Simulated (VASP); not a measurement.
# Cr2N (P-31m) in VASP: further runs

Cr2N is run at these levels: PBEsol; tasks: single point.

Program: VASP 6.6.1. These are calculated values, not measurements. Logs are shortened: lines on timing, memory, paths and dates and some standing lists are left out, and cuts for length are marked.

## 1. The cell of the first run

The structure is trigonal, space group P-31m (No. 162). The conventional cell has a = 4.812 Å, b = 4.812 Å, c = 4.443 Å, α = 90.00°, β = 90.00°, γ = 120.00°. Cr (site symmetry m) has 3 N at 1.93 to 1.95 Å and 12 Cr at 2.66 to 2.85 Å within 2.9 Å. Within 2.6 Å of N (site symmetry 32) lie 6 Cr at 1.95 Å. Within 2.6 Å of N (site symmetry -3m) lie 6 Cr at 1.93 Å.

## 2. Single point, PBEsol (9.90 Å³/atom)

File INCAR:

```
PREC = Accurate
ENCUT = 520
EDIFF = 1E-6
ISMEAR = 0
SIGMA = 0.1
LREAL = F
LASPH = T
NELM = 60
ALGO = Normal
ISIF = 2
LWAVE = F
LCHARG = F
GGA = PS
NBANDS = 54
```

File KPOINTS:

```
Automatic mesh
0
Gamma
  12 12 8
```

File POSCAR:

```
Cr2N
1.0
    4.8121354985      0.0000000000      0.0000000000
   -2.4060677492      4.1674315881      0.0000000000
    0.0000000000      0.0000000000      4.4428602908
Cr N
6 3
Direct
    0.3233825331      0.0000000000      0.2575682611
    0.0000000000      0.3233825331      0.2575682611
    0.6766174669      0.6766174669      0.2575682611
    0.0000000000      0.6766174669      0.7424317389
    0.6766174669      0.0000000000      0.7424317389
    0.3233825331      0.3233825331      0.7424317389
    0.3333333333      0.6666666667      0.5000000000
    0.6666666667      0.3333333333      0.5000000000
    0.0000000000      0.0000000000      0.0000000000
```

Potentials or basis: VASP PAW PBE potentials, release 64 (Cr_pv, N).

Launch:

```console
> cat potpaw_PBE.64/Cr_pv/POTCAR potpaw_PBE.64/N/POTCAR > POTCAR
> mpirun -np 1 vasp_std > vasp.out
```

OUTCAR:

```text
PREC = Accurate
   ENCUT = 520
   EDIFF = 1E-6
   ISMEAR = 0
   LREAL = F
   LASPH = T
   NELM = 60
   ISIF = 2
   GGA = PS

 ion  position               nearest neighbor table
   1  0.323  0.000  0.258-   9 1.93   7 1.95   8 1.95   6 2.66   4 2.66   2 2.70   3 2.70   5 2.74
                             6 2.77   4 2.77   2 2.82   3 2.82   3 2.82   2 2.82   5 2.85
   2  0.000  0.323  0.258-   9 1.93   8 1.95   7 1.95   5 2.66   6 2.66   3 2.70   1 2.70   4 2.74
                             5 2.77   6 2.77   1 2.82   3 2.82   3 2.82   1 2.82   4 2.85
   3  0.677  0.677  0.258-   9 1.93   8 1.95   7 1.95   5 2.66   4 2.66   2 2.70   1 2.70   6 2.74
                             5 2.77   4 2.77   1 2.82   2 2.82   1 2.82   2 2.82   6 2.85
   4  0.000  0.677  0.742-   9 1.93   7 1.95   8 1.95   1 2.66   3 2.66   6 2.70   5 2.70   2 2.74
                             1 2.77   3 2.77   5 2.82   6 2.82   6 2.82   5 2.82   2 2.85
   5  0.677  0.000  0.742-   9 1.93   8 1.95   7 1.95   3 2.66   2 2.66   4 2.70   6 2.70   1 2.74
                             3 2.77   2 2.77   4 2.82   6 2.82   6 2.82   4 2.82   1 2.85
   6  0.323  0.323  0.742-   9 1.93   7 1.95   8 1.95   1 2.66   2 2.66   4 2.70   5 2.70   3 2.74
                             1 2.77   2 2.77   5 2.82   4 2.82   5 2.82   4 2.82   3 2.85
   7  0.333  0.667  0.500-   1 1.95   4 1.95   2 1.95   5 1.95   6 1.95   3 1.95
   8  0.667  0.333  0.500-   5 1.95   2 1.95   4 1.95   1 1.95   3 1.95   6 1.95
   9  0.000  0.000  0.000-   2 1.93   4 1.93   3 1.93   6 1.93   5 1.93   1 1.93

  LATTYP: Found a hexagonal cell.
 ALAT       =     4.8121354985
 C/A-ratio  =     0.9232616771

  Lattice vectors:

 A1 = (   4.8121354985,   0.0000000000,   0.0000000000)
 A2 = (  -2.4060677492,   4.1674315881,   0.0000000000)
 A3 = (   0.0000000000,   0.0000000000,   4.4428602908)

Analysis of symmetry for initial positions (statically):
=====================================================================
 Subroutine PRICEL returns:
 Original cell was already a primitive cell.

 Routine SETGRP: Setting up the symmetry group for a
 hexagonal supercell.

 Subroutine GETGRP returns: Found 12 space group operations
 (whereof 12 operations were pure point group operations)
 out of a pool of 24 trial point group operations.

The static configuration has the point symmetry D_3d.

Analysis of symmetry for dynamics (positions and initial velocities):
=====================================================================
 Subroutine PRICEL returns:
 Original cell was already a primitive cell.

 Routine SETGRP: Setting up the symmetry group for a
 hexagonal supercell.

 Subroutine GETGRP returns: Found 12 space group operations
 (whereof 12 operations were pure point group operations)
 out of a pool of 24 trial point group operations.

The dynamic configuration has the point symmetry D_3d.

 Subroutine INISYM returns: Found 12 space group operations
 (whereof 12 operations are pure point group operations),
 and found     1 'primitive' translations

----------------------------------------------------------------------------------------

                                     Primitive cell

  volume of cell :      89.0982

  direct lattice vectors                    reciprocal lattice vectors
     4.812135498  0.000000000  0.000000000     0.207807947  0.119977974  0.000000000
    -2.406067749  4.167431588  0.000000000     0.000000000  0.239955949  0.000000000
     0.000000000  0.000000000  4.442860291     0.000000000  0.000000000  0.225080226

  length of vectors
     4.812135498  4.812135498  4.442860291     0.239955949  0.239955949  0.225080226

  position of ions in fractional coordinates (direct lattice)
     0.323382533  0.000000000  0.257568261
     1.000000000  0.323382533  0.257568261
     0.676617467  0.676617467  0.257568261
     1.000000000  0.676617467  0.742431739
     0.676617467  0.000000000  0.742431739
     0.323382533  0.323382533  0.742431739
     0.333333333  0.666666667  0.500000000
     0.666666667  0.333333333  0.500000000
     0.000000000  0.000000000  0.000000000

  ion indices of the primitive-cell ions
   primitive index   ion index
                 1           1
                 2           2
                 3           3
                 4           4
                 5           5
                 6           6
                 7           7
                 8           8
                 9           9

----------------------------------------------------------------------------------------

 KPOINTS: Automatic mesh

Automatic generation of k-mesh.
 Grid dimensions read from file:
 generate k-points for:   12   12    8

 Generating k-lattice:

  Cartesian coordinates                     Fractional coordinates (reciprocal lattice)
     0.017317329  0.009998165  0.000000000     0.083333333  0.000000000  0.000000000
     0.000000000  0.019996329  0.000000000     0.000000000  0.083333333  0.000000000
     0.000000000  0.000000000  0.028135028     0.000000000  0.000000000  0.125000000

  Length of vectors
     0.019996329  0.019996329  0.028135028

  Shift w.r.t. Gamma in fractional coordinates (k-lattice)
     0.000000000  0.000000000  0.000000000

 Subroutine IBZKPT returns following result:
 ===========================================

 Found    131 irreducible k-points:

 Following reciprocal coordinates:
            Coordinates               Weight
  0.000000  0.000000  0.000000      1.000000
  0.083333  0.000000  0.000000      6.000000
  0.166667  0.000000  0.000000      6.000000
  0.250000  0.000000  0.000000      6.000000
  0.333333  0.000000  0.000000      6.000000
  0.416667  0.000000  0.000000      6.000000
[... 16 lines left out ...]
  0.250000  0.000000  0.125000     12.000000
  0.333333  0.000000  0.125000     12.000000
 [... further k-points ...]
   k-points           NKPTS =    131   k-points in BZ     NKDIM =    131   number of bands    NBANDS=     54
   number of dos      NEDOS =    301   number of ions     NIONS =      9
   total plane-waves  NPLWV =  46656
   dimension x,y,z NGX =    36 NGY =   36 NGZ =   36
   dimension x,y,z NGXF=    72 NGYF=   72 NGZF=   72
   ions per type =               6   3
   NGX,Y,Z   is equivalent  to a cutoff of  12.44, 12.44, 13.47 a.u.
   NGXF,Y,Z  is equivalent  to a cutoff of  24.87, 24.87, 26.94 a.u.
 SYSTEM =  unknown system
   PREC   = accura    normal or accurate (medium, high low for compatibility)
   ISTART =      0    job   : 0-new  1-cont  2-samecut
   ICHARG =      2    charge: 1-file 2-atom 10-const
   ISPIN  =      1    spin polarized calculation?
   LNONCOLLINEAR =      F non collinear calculations
   LSORBIT =      F    spin-orbit coupling
   LASPH  =      T    aspherical Exc in radial PAW
   ENCUT  =  520.0 eV  38.22 Ry    6.18 a.u.   8.95  8.95  8.26*2*pi/ulx,y,z
   NELM   =     60;   NELMIN=  2; NELMDL= -5     # of ELM steps
   EDIFF  = 0.1E-05   stopping-criterion for ELM
   LREAL  =      F    real-space projection
   EDIFFG = 0.1E-04   stopping-criterion for IOM
   NSW    =      0    number of steps for IOM
   IBRION =     -1    ionic relax: 0-MD 1-quasi-New 2-CG
   NFREE  =      0    steps in history (QN), initial steepest desc. (CG)
   ISIF   =      2    stress and relaxation
   ISYM   =      2    0-nonsym 1-usesym 2-fastsym
   POTIM  = 0.5000    time-step for ionic-motion
   TEBEG  =    0.0;   TEEND  =   0.0 temperature during run
   PSTRESS=    0.0 pullay stress
   NELECT =      87.0000    total number of electrons
   NUPDOWN=      -1.0000    fix difference up-down
   EMIN   =  10.00;   EMAX   =-10.00  energy-range for DOS
   EFERMI =   0.00;   METHOD = LEGACY
   ISMEAR =     0;   SIGMA  =   0.10  broadening in eV -4-tet -1-fermi 0-gaus
   EFERMI_NEDOS =   21; number of points for ismear=-14 and -15
   IALGO  =     38    algorithm
   IMIX   =      4    mixing-type and parameters
     AMIX     =   0.40;   BMIX     =  1.00
     AMIX_MAG =   1.60;   BMIX_MAG =  1.00
  volume/ion in A,a.u.               =       9.90        66.81
  Fermi-wavevector in a.u.,A,eV,Ry     =   1.624145  3.069190 35.890107  2.637848
  Thomas-Fermi vector in A             =   2.717480
   LORBIT       =      0    0 simple, 1 ext, 2 COOP (PROOUT), +10 PAW based schemes
   GGA     = PS    functional components
   LHFCALC =     F    Hartree Fock is set to
   AEXX    =    0.0000 exact exchange contribution
   IVDW    =     0    specifies the selected vdW correction
   LEPSILON=     F    determine dielectric tensor
   LRPA    =     F    only Hartree local field effects (RPA)
 non-spin polarized calculation
 Gauss-broadening in eV      SIGMA  =   0.10
  energy-cutoff  :      520.00
  volume of cell :       89.10
 maximum number of plane-waves:      2420
   NGX = 17   NGY = 17   NGZ = 17

 number of electron      86.9999998 magnetization

 Free energy of the ion-electron system (eV)
  ---------------------------------------------------
  ext. energy  EPLUGINS =         0.00000000
  ---------------------------------------------------
  free energy    TOTEN  =       -91.82202782 eV

  energy without entropy =      -91.77465438  energy(sigma->0) =      -91.79834110

 E-fermi :  10.4481     XC(G=0): -13.5660

 val. band max:       10.4473473126   @ k =   0.3333   0.1667   0.1250
 cond. band min:      10.4525469429   @ k =  -0.0833   0.2500   0.3750
 fundamental gap:      0.0051996303
 Fermi energy:        10.4480619715

 k-point     1 :       0.0000    0.0000    0.0000
  band No.  band energies     occupation
      1     -33.4111      2.00000
      2     -33.1107      2.00000
      3     -33.1107      2.00000
      4     -33.0733      2.00000
      5     -33.0733      2.00000
      6     -33.0587      2.00000
[... 46 lines left out ...]
     53      12.2874      0.00000
     54      12.3658      0.00000
[... 1309 lines left out ...]
     53      12.0643      0.00000
     54      12.2181      0.00000

 [... further k-points ...]

------------------------ aborting loop because EDIFF is reached ----------------------------------------

  FORCE on cell =-STRESS in cart. coord.  units (eV):
  Direction    XX          YY          ZZ          XY          YZ          ZX
  --------------------------------------------------------------------------------------
  -------------------------------------------------------------------------------------
  Total       -8.7464713     -8.7464713     -8.7831514     -0.0000000      0.0000000      0.0000000
  in kB     -157.2803535   -157.2803535   -157.9399392     -0.0000000      0.0000000      0.0000000
  external PRESSURE =    -157.5002154 kB  Pullay stress =       0.0000000 kB

 VOLUME and BASIS-vectors are now :
 -----------------------------------------------------------------------------
  energy-cutoff  :      520.00
  volume of cell :       89.10
      direct lattice vectors                 reciprocal lattice vectors
     4.812135498  0.000000000  0.000000000     0.207807947  0.119977974  0.000000000
    -2.406067749  4.167431588  0.000000000     0.000000000  0.239955949  0.000000000
     0.000000000  0.000000000  4.442860291     0.000000000  0.000000000  0.225080226

 POSITION                                       TOTAL-FORCE (eV/Angst)
 -----------------------------------------------------------------------------------
      1.55616      0.00000      1.14434         0.011258      0.000000     -0.003044
     -0.77808      1.34767      1.14434        -0.005629      0.009750     -0.003044
      1.62799      2.81976      1.14434        -0.005629     -0.009750     -0.003044
     -1.62799      2.81976      3.29852         0.005629     -0.009750      0.003044
      3.25597      0.00000      3.29852        -0.011258     -0.000000      0.003044
      0.77808      1.34767      3.29852         0.005629      0.009750      0.003044
     -0.00000      2.77829      2.22143         0.000000     -0.000000     -0.000000
      2.40607      1.38914      2.22143         0.000000      0.000000     -0.000000
      0.00000      0.00000      0.00000         0.000000      0.000000     -0.000000
 -----------------------------------------------------------------------------------
    total drift:                                0.000000     -0.000000      0.000000

  FREE ENERGIE OF THE ION-ELECTRON SYSTEM (eV)
  ---------------------------------------------------
  free  energy   TOTEN  =       -91.8220278166 eV

  energy  without entropy=      -91.7746543756  energy(sigma->0) =      -91.79834110
```

Wall time 5.7 min (1 thread of Intel Xeon 6975P-C (Granite Rapids), shared host); peak memory 0.52 GiB.

What came out:

```
Free energy            : -91.8220 eV
Pressure               : -15.8 GPa
Largest force          : 0.012 eV/Å
Band gap on the k mesh : zero (an odd number of electrons rules out a gap without spin polarisation)
```

Forces in eV/Å, atoms in the order of the input:
```
Cr   0.011  0.000 -0.003
Cr  -0.006  0.010 -0.003
Cr  -0.006 -0.010 -0.003
Cr   0.006 -0.010  0.003
Cr  -0.011  0.000  0.003
Cr   0.006  0.010  0.003
N    0.000  0.000  0.000
N    0.000  0.000  0.000
N    0.000  0.000  0.000
```

Levels at points of the mesh, in eV from the Fermi level:
```csv
k point,band 39,band 40,band 41,band 42,band 43,band 44,band 45,band 46,band 47,band 48
"(0.00, 0.00, 0.00)",-0.95,-0.95,-0.76,-0.76,-0.52,-0.52,-0.40,0.76,0.76,0.81
"(0.50, 0.00, 0.00)",-1.47,-0.42,-0.37,-0.31,-0.23,0.28,0.40,0.45,0.54,0.60
"(0.00, 0.00, 0.50)",-1.60,-1.58,-1.27,-0.45,-0.45,-0.35,0.32,0.32,0.41,0.41
"(0.50, 0.00, 0.50)",-1.42,-0.89,-0.74,-0.63,-0.51,-0.05,0.30,0.54,0.59,0.76
```

Caveat: the cell stands under tension; the PAW data sets were made with another functional, which shifts forces and pressure a little; the run has no spin polarisation. Spin polarisation is off, so any magnetic state and its effect on volume and gap are missing.

(Part 1 of 2 ends here.)
